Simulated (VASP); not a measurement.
# MnPt3 (Pm-3m) in VASP: a series of runs, part 2 of 2

VASP 6.6.1. Earlier steps stand in the parts before.

**3. Single point, PBEsol, collinear spin, ferromagnetic start (volume scaled by 0.66)**

File INCAR:

```
PREC = Accurate ; ENCUT = 520
EDIFF = 1E-7 ; ISMEAR = -1
SIGMA = 0.08 ; LREAL = F
LASPH = T ; NELM = 150
ALGO = Normal ; ISIF = 2
LWAVE = F ; LCHARG = T
ISPIN = 2 ; MAGMOM = 4 0 0 0
LORBIT = 11 ; LMAXMIX = 4
GGA = PS ; LELF = T
LVHAR = T ; NBANDS = 34
```

File KPOINTS:

```
regular mesh
0
Gamma
  8 8 8
```

File POSCAR:

```
MnPt3
1.0
    3.3955691996      0.0000000000      0.0000000000
    0.0000000000      3.3955691996      0.0000000000
    0.0000000000      0.0000000000      3.3955691996
Mn Pt
1 3
Direct
    0.0000000000      0.0000000000      0.0000000000
    0.0000000000      0.5000000000      0.5000000000
    0.5000000000      0.0000000000      0.5000000000
    0.5000000000      0.5000000000      0.0000000000
```

Potentials or basis: VASP PAW PBE potentials, release 64 (Mn_pv, Pt).

Command:

```console
> cat potpaw_PBE.64/Mn_pv/POTCAR potpaw_PBE.64/Pt/POTCAR > POTCAR
> mpirun -np 1 vasp_std > vasp.out
```

Wall time 2 min (1 thread of AMD EPYC 9R45 (Zen 5), shared host); peak memory 0.18 GiB.

It converged, with:

- Free energy: -21.5157 eV
- Pressure: 250.1 GPa
- Net moment: 0.00 μB per cell

Levels at points of the mesh, in eV from the Fermi level:
Spin up:
| k point | band 20 | band 21 | band 22 | band 23 | band 24 | band 25 |
| --- | --- | --- | --- | --- | --- | --- |
| (0.00, 0.00, 0.00) | 1.17 | 1.17 | 1.69 | 1.69 | 1.69 | 1.72 |
| (0.50, 0.00, 0.00) | -1.54 | -1.54 | -1.12 | 0.05 | 1.18 | 1.72 |
| (0.50, 0.50, 0.00) | -3.04 | -1.22 | -1.09 | -1.09 | 3.06 | 3.52 |
| (0.50, 0.50, 0.50) | 0.26 | 0.26 | 0.26 | 0.98 | 0.98 | 0.98 |
Spin down:
| k point | band 19 | band 20 | band 21 | band 22 | band 23 | band 24 | band 25 | band 26 |
| --- | --- | --- | --- | --- | --- | --- | --- | --- |
| (0.00, 0.00, 0.00) | 1.17 | 1.17 | 1.17 | 1.69 | 1.69 | 1.69 | 1.72 | 1.72 |
| (0.50, 0.00, 0.00) | -1.60 | -1.54 | -1.54 | -1.12 | 0.05 | 1.18 | 1.72 | 10.31 |
| (0.50, 0.50, 0.00) | -3.60 | -3.04 | -1.22 | -1.09 | -1.09 | 3.06 | 3.52 | 3.52 |
| (0.50, 0.50, 0.50) | -1.62 | 0.26 | 0.26 | 0.26 | 0.98 | 0.98 | 0.98 | 1.13 |

Caveat: the starting moments collapsed, and a magnetic state may lie lower; the PAW data sets were made with another functional, which shifts forces and pressure a little; spin-orbit coupling is left out, which moves the levels of the heavy elements.

**4. Single point, PBEsol, collinear spin, ferromagnetic start (volume scaled by 0.66, start moments a quarter as large)**

File INCAR:

```
SYSTEM = MnPt3
PREC     = Accurate       ! precision mode
ENCUT    = 520            ! plane-wave cutoff, eV
EDIFF    = 1E-6           ! SCF threshold, eV
ISMEAR   = -1             ! smearing method
SIGMA    = 0.08           ! smearing width, eV
LREAL    = .FALSE.        ! projectors in reciprocal space
LASPH    = .TRUE.         ! aspherical terms in the spheres
NELM     = 150            ! most SCF steps
ALGO     = Normal         ! electronic algorithm
ISIF     = 2              ! what is computed and relaxed
LWAVE    = .FALSE.        ! write WAVECAR
LCHARG   = .FALSE.        ! write CHGCAR
ISPIN    = 2              ! spin polarisation
MAGMOM   = 1 0 0 0        ! initial moments
LORBIT   = 11             ! projections on sites
LMAXMIX  = 4              ! l up to which the mixer works
GGA      = PS             ! functional
NBANDS   = 34             ! bands
```

File KPOINTS:

```
regular mesh
0
G
  8 8 8
  0 0 0
```

POSCAR is that of step 3.

Potentials or basis: VASP PAW PBE potentials, release 64 (Mn_pv, Pt).

Command:

```console
> cat potpaw_PBE.64/Mn_pv/POTCAR potpaw_PBE.64/Pt/POTCAR > POTCAR
> mpirun -np 1 vasp_std > vasp.out
```

OUTCAR:

```text
SYSTEM = MnPt3
   PREC = Accurate
   ENCUT = 520
   EDIFF = 1E-6
   ISMEAR = -1
   LREAL = .FALSE.
   LASPH = .TRUE.
   NELM = 150
   ISIF = 2
   ISPIN = 2
   LORBIT = 11
   GGA = PS

 ion  position               nearest neighbor table
   1  0.000  0.000  0.000-   2 2.40   3 2.40   4 2.40   2 2.40   3 2.40   2 2.40   4 2.40   2 2.40
                             3 2.40   4 2.40   3 2.40   4 2.40
   2  0.000  0.500  0.500-   1 2.40   3 2.40   4 2.40   1 2.40   4 2.40   1 2.40   3 2.40   1 2.40
                             3 2.40   4 2.40   4 2.40   3 2.40
   3  0.500  0.000  0.500-   1 2.40   2 2.40   4 2.40   1 2.40   4 2.40   2 2.40   4 2.40   4 2.40
                             1 2.40   2 2.40   1 2.40   2 2.40
   4  0.500  0.500  0.000-   1 2.40   2 2.40   3 2.40   2 2.40   3 2.40   1 2.40   3 2.40   3 2.40
                             1 2.40   2 2.40   2 2.40   1 2.40

  LATTYP: Found a simple cubic cell.
[... 1965 lines left out ...]
 -----------------------------------------------------------------------------------
      0.00000      0.00000      0.00000         0.000000      0.000000      0.000000
      0.00000      1.69778      1.69778         0.000000      0.000000      0.000000
      1.69778      0.00000      1.69778         0.000000      0.000000      0.000000
      1.69778      1.69778      0.00000         0.000000      0.000000      0.000000
 -----------------------------------------------------------------------------------
    total drift:                                0.000000      0.000000      0.000000

  FREE ENERGIE OF THE ION-ELECTRON SYSTEM (eV)
  ---------------------------------------------------
  free  energy   TOTEN  =       -21.5156669167 eV

  energy  without entropy=      -21.4335617535  energy(sigma->0) =      -21.47461434

 total charge

# of ion       s       p       d       tot
------------------------------------------
    1        0.452   6.551   5.654  12.657
    2        0.963   1.355   8.554  10.872
    3        0.963   1.355   8.554  10.872
    4        0.963   1.355   8.554  10.872
--------------------------------------------------
tot          3.342  10.615  31.316  45.274

 magnetization (x)

# of ion       s       p       d       tot
------------------------------------------
    1        0.000   0.000   0.001   0.001
    2       -0.000  -0.000   0.000   0.000
    3       -0.000  -0.000   0.000   0.000
    4       -0.000  -0.000   0.000   0.000
--------------------------------------------------
tot          0.000   0.000   0.001   0.001
```

stdout:

```text
POSCAR found type information on POSCAR MnPt
 POSCAR found :  2 types and       4 ions
 scaLAPACK will be used
 -----------------------------------------------------------------------------
|                                                                             |
|                                                                             |
|     You enforced a specific xc type in the INCAR file but a different       |
|     I HOPE YOU KNOW WHAT YOU ARE DOING!                                     |
|                                                                             |
 -----------------------------------------------------------------------------

 LDA part: xc-table for (Slater+PW92), standard interpolation
 POSCAR, INCAR and KPOINTS ok, starting setup
 FFT: planning ... GRIDC
 FFT: planning ... GRID_SOFT
 FFT: planning ... GRID
 WAVECAR not read
 entering main loop
```

It took 95 s on 1 thread of AMD EPYC 9R45 (Zen 5), shared host; peak memory 0.18 GiB.

What came out:

* Free energy: -21.5157 eV
* Pressure: 250.2 GPa
* Net moment: 0.00 μB per cell

Caveat: the PAW data sets were made with another functional, which shifts forces and pressure a little; spin-orbit coupling is left out, which moves the levels of the heavy elements.
